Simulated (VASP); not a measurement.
# Born charge of WS2 (Tungstenite) from moved atoms, part 2 of 3

How much charge moves with an atom of WS2 (Tungstenite)? The cell has space group P6_3/mmc. The start is a cell from a database of measured crystal structures.

VASP 6.6.1, plane waves and PAW; the level of theory is named at each step.

Still holding for the runs below: This run has no spin polarisation, although W can carry a moment.

So far. Step 2 (Relaxation): At LDA, with these data sets, the largest force is down to 0.0048 eV/Å. Step 3 (Ground state): The cell has a gap of 1.11 eV on this mesh and a pressure of +3.0 GPa, which holds the misfit of the given cell and coordinates with this functional, and any error of cutoff, mesh and data sets. Spin-orbit coupling is left out, which can shift or reorder these edges. Forces of up to 0.34 eV/Å remain in these settings.

The database entry behind the starting cell differs from later determinations by our own check (an axis about 1.4 % long against later determinations), so it need not match the best structure at ambient conditions.

### 4. Linear response

Level of this step: PBE, no spin polarisation; plane waves and PAW (W, S) (VASP).

Perturbation theory (LEPSILON) gives the dielectric tensor with local fields, and the Born charges.

Input file INCAR:

```
SYSTEM = WS2
PREC = Accurate
ENCUT = 400
EDIFF = 1E-08
NELM = 100
ISMEAR = 0
SIGMA = 0.01
LREAL = .FALSE.
ALGO = Normal
GGA = PE
NBANDS = 24
LASPH = .TRUE.
LWAVE = .FALSE.
LCHARG = .FALSE.
KPAR = 2
LEPSILON = .TRUE.
```

Input file POSCAR:

```
WS2
1.0
    3.1800000000      0.0000000000      0.0000000000
   -1.5900000000      2.7539607840      0.0000000000
    0.0000000000      0.0000000000     12.5000000000
W S
2 4
Direct
    0.3333333333      0.6666666667      0.2500000000
    0.6666666667      0.3333333333      0.7500000000
    0.3333333333      0.6666666667      0.6260344509
    0.6666666667      0.3333333333      0.1260344509
    0.3333333333      0.6666666667      0.8739655491
    0.6666666667      0.3333333333      0.3739655491
```

Input file KPOINTS:

```
Automatic mesh
0
Gamma
15 15 4
0 0 0
```

PAW data sets: W and S (PBE family, release 64).

On the command line:

```console
$ mpirun -np 2 vasp_std
```

The program printed:

```text
[... set-up lines as in an earlier step ...]
 entering main loop
       N       E                     dE             d eps       ncg     rms          rms(c)
DAV:   1     0.159884329435E+03    0.15988E+03   -0.14057E+04  3888   0.108E+03
DAV:   2    -0.378618321252E+02   -0.19775E+03   -0.19090E+03  5336   0.253E+02
DAV:   3    -0.499493878681E+02   -0.12088E+02   -0.12010E+02  5168   0.623E+01
DAV:   4    -0.502298162487E+02   -0.28043E+00   -0.27979E+00  5368   0.104E+01
[...]
DAV:  16    -0.473669154337E+02   -0.86647E-07   -0.77203E-08  5208   0.144E-03    0.143E-03
DAV:  17    -0.473669153772E+02    0.56576E-07   -0.70914E-08  4728   0.151E-03    0.311E-04
DAV:  18    -0.473669153778E+02   -0.61755E-09   -0.44106E-09  3328   0.463E-04
   1 F= -.47366915E+02 E0= -.47366915E+02  d E =-.253251E-15
 Linear response reoptimize wavefunctions to high precision
DAV:   1    -0.473669153815E+02   -0.37144E-08   -0.63267E-10  3608   0.168E-04
DAV:   2    -0.473669153815E+02    0.17735E-10   -0.11279E-10  3048   0.680E-05
 Linear response G [H, r] |phi>, progress :
  Direction:   1
       N       E                     dE             d eps       ncg     rms
RMM:   1    -0.192661254017E+03   -0.19266E+03   -0.19737E+02 10203   0.961E+01
RMM:   2    -0.151636860914E+03    0.41024E+02   -0.21762E+01  6319   0.276E+01
RMM:   3    -0.152120114924E+03   -0.48325E+00   -0.14369E+00  6837   0.444E+00
RMM:   4    -0.152156415144E+03   -0.36300E-01   -0.60328E-02  7007   0.923E-01
[...]
RMM:  11    -0.152158575124E+03    0.74437E-06   -0.51696E-06  6430   0.577E-03
RMM:  12    -0.152158576148E+03   -0.10246E-05    0.63246E-06  5660   0.570E-03
RMM:  13    -0.152158575782E+03    0.36625E-06   -0.31313E-05  5483   0.568E-03
 Linear response G [H, r] |phi>, progress :
  Direction:   2
       N       E                     dE             d eps       ncg     rms
RMM:   1    -0.197040621728E+03   -0.19704E+03   -0.33235E+02 10076   0.939E+01
RMM:   2    -0.160860277236E+03    0.36180E+02   -0.17863E+01  6491   0.258E+01
RMM:   3    -0.161321336189E+03   -0.46106E+00   -0.13325E+00  6843   0.405E+00
RMM:   4    -0.161353460244E+03   -0.32124E-01   -0.48921E-02  7006   0.872E-01
[...]
RMM:  11    -0.161355227776E+03   -0.12523E-05   -0.18744E-05  6319   0.578E-03
RMM:  12    -0.161355229625E+03   -0.18493E-05    0.31696E-05  5680   0.572E-03
RMM:  13    -0.161355229819E+03   -0.19417E-06    0.35716E-05  5511   0.570E-03
 Linear response G [H, r] |phi>, progress :
  Direction:   3
       N       E                     dE             d eps       ncg     rms
RMM:   1    -0.194291858212E+03   -0.19429E+03   -0.16081E+02  9811   0.963E+01
RMM:   2    -0.157811923856E+03    0.36480E+02   -0.24649E+01  6138   0.264E+01
RMM:   3    -0.158595683990E+03   -0.78376E+00   -0.19904E+00  6683   0.459E+00
[...]
RMM:   4    -0.229658370604E+01   -0.14886E-03   -0.24219E-04  7005   0.446E-02
[...]
RMM:  10    -0.229659318449E+01   -0.10776E-07   -0.23032E-06  4442   0.886E-04
RMM:  11    -0.229659318497E+01   -0.47600E-09   -0.69855E-06  4294   0.880E-04
RMM:  12    -0.229659319398E+01   -0.90089E-08   -0.29726E-06  4207   0.877E-04
 change of polarisation eV/A/(eV/A) component  3 :    -0.005     0.023     4.593
 dielectric tensor                  component  3 :    -0.009     0.039     8.593
 Linear response to external field, progress :
  Direction:   1
       N       E                     dE             d eps       ncg     rms          rms(c)
RMM:   1    -0.389415275356E+01   -0.38942E+01   -0.23745E+01 17920   0.840E+00
RMM:   2    -0.402283978511E+01   -0.12869E+00   -0.15385E-01 14904   0.158E+00    0.380E+00
RMM:   3    -0.389874388051E+01    0.12410E+00   -0.15232E-01 16130   0.176E+00    0.212E+00
RMM:   4    -0.404690058996E+01   -0.14816E+00   -0.12920E-01 16217   0.165E+00    0.449E-01
[...]
RMM:  11    -0.409011708179E+01   -0.87072E-05   -0.15254E-05 17536   0.107E-03    0.692E-05
RMM:  12    -0.409011676974E+01    0.31204E-06   -0.15872E-05 16442   0.800E-04    0.164E-05
RMM:  13    -0.409011686748E+01   -0.97734E-07   -0.16649E-05 11772   0.723E-04    0.947E-06
 change of polarisation eV/A/(eV/A) component  1 :     7.662    -0.182    -0.010
 dielectric tensor                  component  1 :    13.665    -0.301    -0.016
 Linear response to external field, progress :
  Direction:   2
       N       E                     dE             d eps       ncg     rms          rms(c)
RMM:   1    -0.389690135777E+01   -0.38969E+01   -0.23772E+01 17939   0.840E+00
RMM:   2    -0.402298743166E+01   -0.12609E+00   -0.15172E-01 14838   0.157E+00    0.380E+00
RMM:   3    -0.389876471159E+01    0.12422E+00   -0.15196E-01 16081   0.176E+00    0.212E+00
RMM:   4    -0.404689320879E+01   -0.14813E+00   -0.12949E-01 16136   0.165E+00    0.449E-01
[...]
RMM:  12    -0.409011341253E+01    0.23663E-06   -0.17795E-05 16636   0.848E-04    0.212E-05
RMM:  13    -0.409011333047E+01    0.82060E-07   -0.17120E-05 12560   0.742E-04    0.118E-05
RMM:  14    -0.409011335117E+01   -0.20699E-07   -0.17298E-05  9979   0.725E-04    0.371E-06
 change of polarisation eV/A/(eV/A) component  2 :    -0.173     7.662     0.004
 dielectric tensor                  component  2 :    -0.287    13.665     0.006
 Linear response to external field, progress :
  Direction:   3
       N       E                     dE             d eps       ncg     rms          rms(c)
RMM:   1    -0.217356722974E+01   -0.21736E+01   -0.96831E+00  7592   0.762E+00
RMM:   2    -0.229374376591E+01   -0.12018E+00   -0.75711E-02  6129   0.139E+00    0.450E+00
RMM:   3    -0.148760106116E+01    0.80614E+00   -0.39288E+00  6285   0.525E+00    0.169E+00
RMM:   4    -0.142405060090E+01    0.63550E-01   -0.45979E-01  6997   0.182E+00    0.903E-01
[...]
RMM:  21    -0.146452104747E+01    0.64232E-09   -0.50196E-06  3653   0.510E-04    0.255E-05
RMM:  22    -0.146452104678E+01    0.69739E-09   -0.36936E-06  3557   0.510E-04    0.234E-05
RMM:  23    -0.146452104464E+01    0.21319E-08   -0.45771E-06  3484   0.509E-04    0.242E-05
 change of polarisation eV/A/(eV/A) component  3 :    -0.003     0.026     2.733
 dielectric tensor                  component  3 :    -0.005     0.043     5.518
 Born effective charges drift removed
```

Wall time 26 min (2 MPI ranks of AMD EPYC 7R43, shared host); peak memory 1.6 GiB.

The run was cut off at its time limit.

More ranks or a longer limit would be the way on.

### 5. Berry phase, displacement (A) -0.04

This step: PBE, no spin polarisation, displaced atoms; plane waves and PAW (W, S) (VASP 6.6.1).

One atom is moved along a line, and LCALCPOL gives the Berry-phase dipole at each place.

INCAR: that of step 4 with these lines changed.

```diff
@@ -15,2 +15,3 @@
 KPAR = 2
-LEPSILON = .TRUE.
+LCALCPOL = .TRUE.
+DIPOL = 0.125 0.125 0.125
```

POSCAR: that of step 4 with these lines changed.

```diff
@@ -8,3 +8,3 @@
 Direct
-    0.3333333333      0.6666666667      0.2500000000
+    0.3207547169      0.6666666667      0.2500000000
     0.6666666667      0.3333333333      0.7500000000
```

KPOINTS is that of step 4.

On the command line:

```console
$ mpirun -np 2 vasp_std
```

The program printed:

```text
[... set-up lines as in an earlier step ...]
 entering main loop
       N       E                     dE             d eps       ncg     rms          rms(c)
DAV:   1     0.161708304698E+03    0.16171E+03   -0.14052E+04 16272   0.108E+03
DAV:   2    -0.377693441259E+02   -0.19948E+03   -0.19200E+03 22616   0.254E+02
DAV:   3    -0.499563410187E+02   -0.12187E+02   -0.12101E+02 21744   0.631E+01
DAV:   4    -0.502120274476E+02   -0.25569E+00   -0.25518E+00 22080   0.102E+01
DAV:   5    -0.502184952278E+02   -0.64678E-02   -0.64632E-02 21912   0.144E+00    0.400E+01
DAV:   6    -0.477494892067E+02    0.24690E+01   -0.11408E+01 23856   0.166E+01    0.182E+01
DAV:   7    -0.474641919726E+02    0.28530E+00   -0.31704E+00 21576   0.102E+01    0.905E+00
DAV:   8    -0.473553577147E+02    0.10883E+00   -0.40356E-01 22488   0.399E+00    0.133E+00
DAV:   9    -0.473503443474E+02    0.50134E-02   -0.57500E-02 22472   0.132E+00    0.522E-01
DAV:  10    -0.473491443164E+02    0.12000E-02   -0.14028E-02 23080   0.674E-01    0.358E-01
DAV:  11    -0.473491651172E+02   -0.20801E-04   -0.16427E-03 22568   0.247E-01    0.117E-01
DAV:  12    -0.473491885304E+02   -0.23413E-04   -0.40672E-04 22568   0.125E-01    0.505E-02
DAV:  13    -0.473491960753E+02   -0.75449E-05   -0.30737E-05 22624   0.316E-02    0.205E-02
DAV:  14    -0.473491958160E+02    0.25929E-06   -0.13948E-06 20664   0.691E-03    0.463E-03
DAV:  15    -0.473491959252E+02   -0.10913E-06   -0.34475E-07 20928   0.359E-03    0.234E-03
DAV:  16    -0.473491961137E+02   -0.18852E-06   -0.10141E-07 23456   0.160E-03    0.154E-03
DAV:  17    -0.473491960834E+02    0.30264E-07   -0.77836E-08 19744   0.157E-03    0.918E-04
DAV:  18    -0.473491960690E+02    0.14477E-07   -0.44018E-09 13976   0.440E-04    0.165E-04
DAV:  19    -0.473491960664E+02    0.25475E-08   -0.59545E-10 12392   0.162E-04
 p_tot=( -0.713E+01 -0.124E+02 -0.563E+02 )
   1 F= -.47349196E+02 E0= -.47349196E+02  d E =-.165812E-28
```

Wall time 11 min (2 MPI ranks); peak memory 1.4 GiB.

Parts of OUTCAR (step 5):

```text
 Subroutine GETGRP returns: Found  2 space group operations
 (whereof  1 operations were pure point group operations)

The static configuration has the point symmetry C_1 .
 The point group associated with its full space group is C_1h.

 Found    339 irreducible k-points:

   k-points           NKPTS =    339   k-points in BZ     NKDIM =    339   number of bands    NBANDS=     24

   NELECT =      36.0000    total number of electrons

 E-fermi :   6.1531

 k-point     1 :       0.0000    0.0000    0.0000
  band No.  band energies     occupation
    ...
     14       3.7349      2.00000
     15       3.9286      2.00000
     16       4.5147      2.00000
     17       5.0135      2.00000
     18       6.0794      2.00000
     19       8.1043      0.00000
     20       8.3263      0.00000
     21       8.3265      0.00000
     22       8.3860      0.00000
     23       8.4869      0.00000
    ...

 k-point     2 :       0.0667   -0.0000    0.0000
  band No.  band energies     occupation
    ...
     14       3.7092      2.00000
     15       3.8190      2.00000
     16       4.6416      2.00000
     17       5.0120      2.00000
     18       5.9324      2.00000
     19       8.2306      0.00000
     20       8.2694      0.00000
     21       8.2901      0.00000
     22       8.3978      0.00000
     23       8.4170      0.00000
    ...

            Ionic dipole moment: p[ion]=(    -7.39500   -12.39282   -56.25000 ) |e| Angst

 Total electronic dipole moment: p[elc]=(     0.26302     0.00006    -0.00000 ) |e| Angst

  Total        1.2939114      1.2983620      3.6425507      0.3109891      0.0000000      0.0000000
  in kB       18.9373951     19.0025330     53.3115493      4.5515662      0.0000000      0.0000000
  external PRESSURE =      30.4171591 kB  Pullay stress =       0.0000000 kB

 POSITION                                       TOTAL-FORCE (eV/Angst)
 -----------------------------------------------------------------------------------
     -0.04000      1.83597      3.12500         0.885566      0.009322      0.000000
      1.59000      0.91799      9.37500        -0.000965      0.000019      0.000000
     -0.00000      1.83597      7.82543        -0.001224     -0.000039     -0.344428
      1.59000      0.91799      1.57543        -0.441076     -0.004632     -0.365776
     -0.00000      1.83597     10.92457        -0.001224     -0.000039      0.344428
      1.59000      0.91799      4.67457        -0.441076     -0.004632      0.365776
 -----------------------------------------------------------------------------------
    total drift:                                0.000027      0.000010      0.000000

  FREE ENERGIE OF THE ION-ELECTRON SYSTEM (eV)
  ---------------------------------------------------
  free  energy   TOTEN  =       -47.3491960664 eV

  energy  without entropy=      -47.3491960664  energy(sigma->0) =      -47.34919607

[... 4 parts as in an earlier step ...]

[... 7 further parts left out ...]
```

This step gave:

```
free energy (TOTEN)            : -47.35 eV
Fermi energy                   : 6.153 eV
pressure                       : 3.042 GPa
dipole ionic                   : -7.395, -12.39, -56.25 e·Å
dipole electronic              : 0.2630, 6.00e-5, 0 e·Å
polarization branch            : -104.4, -181.4, -823.3 uC/cm², modulo the quantum
gap on the k-mesh              : 1.091 eV
least direct gap on the k-mesh : 1.702 eV
```

At -0.04 Å the ionic and electronic dipoles along x are -7.395 and 0.263 e Å.

### 6. Berry phase, displacement (A) -0.02

The next place on the path.

INCAR is that of step 5.

POSCAR: that of step 5 with these lines changed.

```diff
@@ -8,3 +8,3 @@
 Direct
-    0.3207547169      0.6666666667      0.2500000000
+    0.3270440251      0.6666666667      0.2500000000
     0.6666666667      0.3333333333      0.7500000000
```

KPOINTS is that of step 5.

On the command line:

```console
$ mpirun -np 2 vasp_std
```

The program printed:

```text
[... set-up lines as in an earlier step ...]
 entering main loop
       N       E                     dE             d eps       ncg     rms          rms(c)
DAV:   1     0.161698622411E+03    0.16170E+03   -0.14052E+04 16272   0.108E+03
DAV:   2    -0.378385652096E+02   -0.19954E+03   -0.19209E+03 22640   0.254E+02
DAV:   3    -0.499685303092E+02   -0.12130E+02   -0.12046E+02 21712   0.629E+01
DAV:   4    -0.502253016225E+02   -0.25677E+00   -0.25627E+00 22184   0.101E+01
[...]
DAV:  16    -0.473624839268E+02   -0.12824E-06   -0.89565E-08 22688   0.149E-03    0.155E-03
DAV:  17    -0.473624838778E+02    0.48988E-07   -0.75552E-08 19568   0.155E-03    0.696E-04
DAV:  18    -0.473624838707E+02    0.71282E-08   -0.47355E-09 13904   0.458E-04
 p_tot=( -0.714E+01 -0.124E+02 -0.563E+02 )
   1 F= -.47362484E+02 E0= -.47362484E+02  d E =-.884121E-50
```

Elapsed: 10 min, on 2 MPI ranks; peak memory 1.3 GiB.

OUTCAR, selected parts (step 6):

```text
  Total        1.2741122      1.2752364      3.5932321      0.1552541      0.0000000      0.0000000
  in kB       18.6476190     18.6640720     52.5897329      2.2722639      0.0000000      0.0000000
  external PRESSURE =      29.9671413 kB  Pullay stress =       0.0000000 kB

 POSITION                                       TOTAL-FORCE (eV/Angst)
 -----------------------------------------------------------------------------------
     -0.02000      1.83597      3.12500         0.443132      0.002332      0.000000
      1.59000      0.91799      9.37500        -0.000478      0.000004      0.000000
     -0.00000      1.83597      7.82543        -0.000607     -0.000010     -0.344376
      1.59000      0.91799      1.57543        -0.220720     -0.001157     -0.349714
     -0.00000      1.83597     10.92457        -0.000607     -0.000010      0.344376
      1.59000      0.91799      4.67457        -0.220720     -0.001157      0.349714
 -----------------------------------------------------------------------------------
    total drift:                               -0.000017      0.000007      0.000000

  FREE ENERGIE OF THE ION-ELECTRON SYSTEM (eV)
  ---------------------------------------------------
  free  energy   TOTEN  =       -47.3624838707 eV

  energy  without entropy=      -47.3624838707  energy(sigma->0) =      -47.36248387

[... 2 parts as in an earlier step ...]

[... 1 further part left out ...]
[key lines of the parts left out:]
E-fermi :   6.1821
```

At -0.02 Å the ionic and electronic dipoles along x are -7.275 and 0.131 e Å.

### 7. Berry phase, displacement (A) 0

This step: PBE, no spin polarisation; plane waves and PAW (W, S) (VASP 6.6.1).

The next place on the path.

INCAR is that of step 6.

POSCAR: that of step 6 with these lines changed.

```diff
@@ -8,3 +8,3 @@
 Direct
-    0.3270440251      0.6666666667      0.2500000000
+    0.3333333333      0.6666666667      0.2500000000
     0.6666666667      0.3333333333      0.7500000000
```

KPOINTS is that of step 6.

On the command line:

```console
$ mpirun -np 2 vasp_std
```

The program printed:

```text
[... set-up lines as in an earlier step ...]
 entering main loop
       N       E                     dE             d eps       ncg     rms          rms(c)
[... 18 cycles as in an earlier step ...]
 p_tot=( -0.716E+01 -0.124E+02 -0.562E+02 )
   1 F= -.47366915E+02 E0= -.47366915E+02  d E =-.253251E-15
```

Elapsed: 4.7 min, on 2 MPI ranks; peak memory 0.74 GiB; 9.4 min of CPU time.

OUTCAR, selected parts (step 7):

```text
  Total        1.2675637      1.2675637      3.5768488      0.0000000     -0.0000000      0.0000000
  in kB       18.5517757     18.5517757     52.3499506      0.0000000     -0.0000000      0.0000000
  external PRESSURE =      29.8178340 kB  Pullay stress =       0.0000000 kB

 POSITION                                       TOTAL-FORCE (eV/Angst)
 -----------------------------------------------------------------------------------
     -0.00000      1.83597      3.12500         0.000000      0.000000     -0.000000
      1.59000      0.91799      9.37500         0.000000      0.000000     -0.000000
     -0.00000      1.83597      7.82543        -0.000000      0.000000     -0.344365
      1.59000      0.91799      1.57543         0.000000      0.000000     -0.344365
     -0.00000      1.83597     10.92457        -0.000000      0.000000      0.344365
      1.59000      0.91799      4.67457         0.000000     -0.000000      0.344365
 -----------------------------------------------------------------------------------
    total drift:                               -0.000000      0.000000     -0.000000

  FREE ENERGIE OF THE ION-ELECTRON SYSTEM (eV)
  ---------------------------------------------------
  free  energy   TOTEN  =       -47.3669153778 eV

  energy  without entropy=      -47.3669153778  energy(sigma->0) =      -47.36691538

[... 1 part as in an earlier step ...]

[... 2 further parts left out ...]
[key lines of the parts left out:]
E-fermi :   6.1298
```

At +0 Å the ionic and electronic dipoles along x are -7.155 and -0.000 e Å.

(Part 2 of 3 ends here.)

[Lines on the potential files, build, host, timing and source positions are cut from VASP's logs without a mark.]

[Logs are printed without paths, hosts, clocks, repeated set-up lines and the standing remarks that a program may print on its own settings, such as how far it seeks lower states.]

[Hosts, paths, dates, database ids (printed as entryN), source tags and the programs' standing remarks are cut or masked in the printed files.]
